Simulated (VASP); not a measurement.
# Cs2InAgCl6: what moves the LDA gap besides the functional, part 2 of 2

How far does the LDA gap of Cs2InAgCl6 depend on cutoff, mesh and cell? The starting structure is a measured crystal structure from the Crystallography Open Database. The atoms were first relaxed with LDA in that cell, in a run that isn't shown, and the relaxed structure is the one below.

VASP 6.6.1.

Results so far: reference 0.719 eV; cell and atoms relaxed by LDA 0.633 eV; no band path 0.719 eV.

## 5. Bands with a cutoff of 500 eV

Level of this step: LDA; plane waves and PAW (Cs_sv, In_d, Ag, Cl) (VASP).

Against step 2 the input has ENCUT = 500.

INCAR

```
SYSTEM = Cs2InAgCl6
PREC = Accurate
ENCUT = 500
EDIFF = 1E-06
NELM = 100
ISMEAR = 0
SIGMA = 0.03
LREAL = .FALSE.
ALGO = Normal
GGA = CA
NBANDS = 66
LASPH = .TRUE.
LORBIT = 11
LWAVE = .FALSE.
LCHARG = .FALSE.
KPAR = 8
NCORE = 2
```

POSCAR

```
Cs2InAgCl6
1.0
    0.0000000000      5.2345000000      5.2345000000
    5.2345000000      0.0000000000      5.2345000000
    5.2345000000      5.2345000000      0.0000000000
Cs In Ag Cl
2 1 1 6
Direct
    0.7500000000      0.7500000000      0.7500000000
    0.2500000000      0.2500000000      0.2500000000
    0.0000000000      0.0000000000      0.0000000000
    0.5000000000      0.5000000000      0.5000000000
    0.7569838055      0.7569838055      0.2430161945
    0.2430161945      0.2430161945      0.7569838055
    0.7569838055      0.2430161945      0.7569838055
    0.2430161945      0.7569838055      0.7569838055
    0.2430161945      0.7569838055      0.2430161945
    0.7569838055      0.2430161945      0.2430161945
```

KPOINTS

```
Automatic mesh
0
Gamma
4 4 4
0 0 0
```

KPOINTS_OPT

```
Line mode
8
Line-mode
Reciprocal
  0.00000000   0.00000000   0.00000000 GAMMA
  0.50000000   0.00000000   0.50000000 X

  0.50000000   0.00000000   0.50000000 X
  0.50000000   0.25000000   0.75000000 W

  0.50000000   0.25000000   0.75000000 W
  0.37500000   0.37500000   0.75000000 K

  0.37500000   0.37500000   0.75000000 K
  0.00000000   0.00000000   0.00000000 GAMMA

  0.00000000   0.00000000   0.00000000 GAMMA
  0.50000000   0.50000000   0.50000000 L

  0.50000000   0.50000000   0.50000000 L
  0.62500000   0.25000000   0.62500000 U

  0.62500000   0.25000000   0.62500000 U
  0.50000000   0.25000000   0.75000000 W

  0.50000000   0.25000000   0.75000000 W
  0.50000000   0.50000000   0.50000000 L

  0.50000000   0.50000000   0.50000000 L
  0.37500000   0.37500000   0.75000000 K

  0.62500000   0.25000000   0.62500000 U
  0.50000000   0.00000000   0.50000000 X
```

Potentials, in the order of the species: Cs_sv, In_d, Ag and Cl (LDA family, release 64).

Run with:

```console
$ mpirun -np 16 vasp_std
```

Output:

```text
[... set-up lines as in an earlier step ...]
 entering main loop
       N       E                     dE             d eps       ncg     rms          rms(c)
DAV:   1     0.698416692873E+03    0.69842E+03   -0.34325E+04  1056   0.114E+03
DAV:   2     0.594919632665E+02   -0.63892E+03   -0.58543E+03  1168   0.268E+02
DAV:   3    -0.337540055952E+02   -0.93246E+02   -0.91410E+02  1254   0.118E+02
DAV:   4    -0.379508148051E+02   -0.41968E+01   -0.41649E+01  1288   0.267E+01
[...]
DAV:  10    -0.365967255177E+02   -0.36333E-05   -0.72827E-04  1624   0.146E-01    0.103E-01
DAV:  11    -0.365967473989E+02   -0.21881E-04   -0.10690E-04  1344   0.341E-02    0.327E-02
DAV:  12    -0.365967483425E+02   -0.94359E-06   -0.93498E-06  1454   0.170E-02
   1 F= -.36596748E+02 E0= -.36596748E+02  d E =-.290085E-17
 Start KPOINTS_OPT (optional k-point list driver)
k-point batch [1-8\80]
       N       E                     dE             ncg
DAV:   1     0.205804967606E+04   -0.44988E+04     1056
DAV:   2    -0.288993043951E+04   -0.49480E+04     1160
DAV:   3    -0.363571137164E+04   -0.74578E+03     1244
DAV:   4    -0.367053661712E+04   -0.34825E+02     1280
DAV:   5    -0.367184301845E+04   -0.13064E+01     1548
DAV:   6    -0.367187349806E+04   -0.30480E-01     1400
DAV:   7    -0.367187412751E+04   -0.62945E-03     1592
DAV:   8    -0.367187413733E+04   -0.98236E-05     1344
DAV:   9    -0.367187413747E+04   -0.13647E-06      968
[...]
k-point batch [73-80\80]
       N       E                     dE             ncg
DAV:   1     0.208153190527E+04   -0.10742E+05     1056
DAV:   2    -0.292970488578E+04   -0.50112E+04     1176
DAV:   3    -0.366403846626E+04   -0.73433E+03     1216
DAV:   4    -0.369816784514E+04   -0.34129E+02     1352
DAV:   5    -0.369940398859E+04   -0.12361E+01     1528
DAV:   6    -0.369944184914E+04   -0.37861E-01     1464
DAV:   7    -0.369944297679E+04   -0.11277E-02     1592
DAV:   8    -0.369944298761E+04   -0.10815E-04     1456
DAV:   9    -0.369944298774E+04   -0.13111E-06     1022
```

Elapsed: 1.9 min, on 16 MPI ranks of AMD EPYC 7R43, shared host; peak memory 5.3 GiB.

From OUTCAR (step 5):

```text
  Total       -4.6971626     -4.6971626     -4.6971626      0.0000000      0.0000000     -0.0000000
  in kB      -26.2355738    -26.2355738    -26.2355738      0.0000000      0.0000000     -0.0000000
  external PRESSURE =     -26.2355738 kB  Pullay stress =       0.0000000 kB

 POSITION                                       TOTAL-FORCE (eV/Angst)
 -----------------------------------------------------------------------------------
      7.85175      7.85175      7.85175        -0.000000     -0.000000     -0.000000
      2.61725      2.61725      2.61725        -0.000000     -0.000000     -0.000000
      0.00000      0.00000      0.00000        -0.000000     -0.000000     -0.000000
      5.23450      5.23450      5.23450        -0.000000     -0.000000     -0.000000
      5.23450      5.23450      7.92486        -0.000000     -0.000000     -0.007239
      5.23450      5.23450      2.54414        -0.000000     -0.000000      0.007239
      5.23450      7.92486      5.23450        -0.000000     -0.007239     -0.000000
      7.92486      5.23450      5.23450        -0.007239     -0.000000     -0.000000
      5.23450      2.54414      5.23450        -0.000000      0.007239     -0.000000
      2.54414      5.23450      5.23450         0.007239     -0.000000     -0.000000
 -----------------------------------------------------------------------------------
    total drift:                               -0.000000     -0.000000     -0.000000

  FREE ENERGIE OF THE ION-ELECTRON SYSTEM (eV)
  ---------------------------------------------------
  free  energy   TOTEN  =       -36.5967483425 eV

  energy  without entropy=      -36.5967483425  energy(sigma->0) =      -36.59674834

[... 1 part as in an earlier step ...]

[... 2 further parts left out ...]
[key lines of the parts left out:]
E-fermi :   1.3583
```

With a cutoff of 500 eV the gap is 0.723 eV, +0.004 eV from the reference.

## 6. Bands with a 6×6×6 mesh

Against step 2 the input has a 6×6×6 mesh (also changed: KPAR and NCORE).

Edit INCAR of step 5 so:

```diff
@@ -2,3 +2,3 @@
 PREC = Accurate
-ENCUT = 500
+ENCUT = 350
 EDIFF = 1E-06
@@ -15,3 +15,2 @@
 LCHARG = .FALSE.
-KPAR = 8
-NCORE = 2
+KPAR = 16
```

POSCAR is that of step 5.

KPOINTS

```
Automatic mesh
0
Gamma
6 6 6
0 0 0
```

KPOINTS_OPT is that of step 5.

Run with:

```console
$ mpirun -np 16 vasp_std
```

Output:

```text
[banner, memory and clock lines left out]
running   16 mpi-ranks, on    1 nodes
[...]
|                                                                             |
|           W    W    AA    RRRRR   N    N  II  N    N   GGGG   !!!           |
|           W    W   A  A   R    R  NN   N  II  NN   N  G    G  !!!           |
|           W    W  A    A  R    R  N N  N  II  N N  N  G       !!!           |
|           W WW W  AAAAAA  RRRRR   N  N N  II  N  N N  G  GGG   !            |
|           WW  WW  A    A  R   R   N   NN  II  N   NN  G    G                |
|           W    W  A    A  R    R  N    N  II  N    N   GGGG   !!!           |
|                                                                             |
|     For optimal performance we recommend to set                             |
|       NCORE = 2 up to number-of-cores-per-socket                            |
|     NCORE specifies how many cores store one orbital (NPAR=cpu/NCORE).      |
|     This setting can greatly improve the performance of VASP for DFT.       |
[...]
1 F= -.36597757E+02 E0= -.36597757E+02  d E =-.101862E-21
 Start KPOINTS_OPT (optional k-point list driver)
k-point batch [1-16\80]
       N       E                     dE             ncg
DAV:   1     0.243174742017E+04   -0.14207E+05     2120
DAV:   2    -0.620885980403E+04   -0.86406E+04     2384
DAV:   3    -0.732214256327E+04   -0.11133E+04     2530
DAV:   4    -0.736740993279E+04   -0.45267E+02     2632
DAV:   5    -0.736917307837E+04   -0.17631E+01     3036
DAV:   6    -0.736922717423E+04   -0.54096E-01     2904
DAV:   7    -0.736922866150E+04   -0.14873E-02     3120
DAV:   8    -0.736922868089E+04   -0.19391E-04     2800
DAV:   9    -0.736922868121E+04   -0.32165E-06     1848
[...]
k-point batch [65-80\80]
       N       E                     dE             ncg
DAV:   1     0.247439383027E+04   -0.18546E+05     2112
DAV:   2    -0.621228719706E+04   -0.86867E+04     2408
DAV:   3    -0.733978312494E+04   -0.11275E+04     2472
DAV:   4    -0.738598754211E+04   -0.46204E+02     2632
DAV:   5    -0.738782240233E+04   -0.18349E+01     3016
DAV:   6    -0.738787356265E+04   -0.51160E-01     2880
DAV:   7    -0.738787507332E+04   -0.15107E-02     3096
DAV:   8    -0.738787508975E+04   -0.16429E-04     2856
DAV:   9    -0.738787508997E+04   -0.22776E-06     1888
```

Elapsed: 81 s, on 16 MPI ranks; peak memory 7.3 GiB; 21 min of CPU time.

Parts of OUTCAR (step 6):

```text
  Total       -4.8023262     -4.8023262     -4.8023262      0.0000000     -0.0000000      0.0000000
  in kB      -26.8229557    -26.8229557    -26.8229557      0.0000000     -0.0000000      0.0000000
  external PRESSURE =     -26.8229557 kB  Pullay stress =       0.0000000 kB

 POSITION                                       TOTAL-FORCE (eV/Angst)
 -----------------------------------------------------------------------------------
      7.85175      7.85175      7.85175        -0.000000      0.000000     -0.000000
      2.61725      2.61725      2.61725        -0.000000     -0.000000     -0.000000
      0.00000      0.00000      0.00000        -0.000000      0.000000     -0.000000
      5.23450      5.23450      5.23450        -0.000000     -0.000000     -0.000000
      5.23450      5.23450      7.92486        -0.000000     -0.000000     -0.011696
      5.23450      5.23450      2.54414        -0.000000      0.000000      0.011696
      5.23450      7.92486      5.23450        -0.000000     -0.011696     -0.000000
      7.92486      5.23450      5.23450        -0.011696      0.000000     -0.000000
      5.23450      2.54414      5.23450        -0.000000      0.011696     -0.000000
      2.54414      5.23450      5.23450         0.011696      0.000000     -0.000000
 -----------------------------------------------------------------------------------
    total drift:                               -0.000000     -0.000000     -0.000000

  FREE ENERGIE OF THE ION-ELECTRON SYSTEM (eV)
  ---------------------------------------------------
  free  energy   TOTEN  =       -36.5977568609 eV

  energy  without entropy=      -36.5977568609  energy(sigma->0) =      -36.59775686

[... 1 part as in an earlier step ...]

[... 2 further parts left out ...]
[key lines of the parts left out:]
E-fermi :   1.3831
```

With a 6×6×6 mesh the gap is 0.720 eV, +0.001 eV from the reference.

## 7. Comparison

```
                          run  gap (eV)  change (eV)  core minutes
                    reference     0.719            -          19.7
cell and atoms relaxed by LDA     0.633       -0.086          19.7
                 no band path     0.719          0.0          2.93
           a cutoff of 500 eV     0.723        0.004          29.6
                 a 6×6×6 mesh      0.72        0.001          21.6
```

Core minutes are wall time times ranks of the run shown, on a shared host.

## 8. Summary of results

| Property | Result |
| --- | --- |
| reference gap | 0.719 eV |
| gap with cell and atoms relaxed by LDA | 0.633 eV |
| gap with no band path | 0.719 eV |
| gap with a cutoff of 500 eV | 0.723 eV |
| gap with a 6×6×6 mesh | 0.720 eV |

What this shows: Among the runs that read a gap along the path, the one with cell and atoms relaxed by LDA moves it most, by -0.086 eV. On finer settings it changes by +0.004 eV with a cutoff of 500 eV and +0.001 eV with a 6×6×6 mesh. The functional's own error isn't tested here. Further runs on this material are not shown.

[Lines on the potential files, build, host, timing and source positions are cut from VASP's logs without a mark.]

[Logs are printed without paths, hosts, clocks, repeated set-up lines and the standing remarks that a program may print on its own settings, such as how far it seeks lower states.]

[Hosts, paths, dates, database ids (printed as entryN), source tags and the programs' standing remarks are cut or masked in the printed files.]
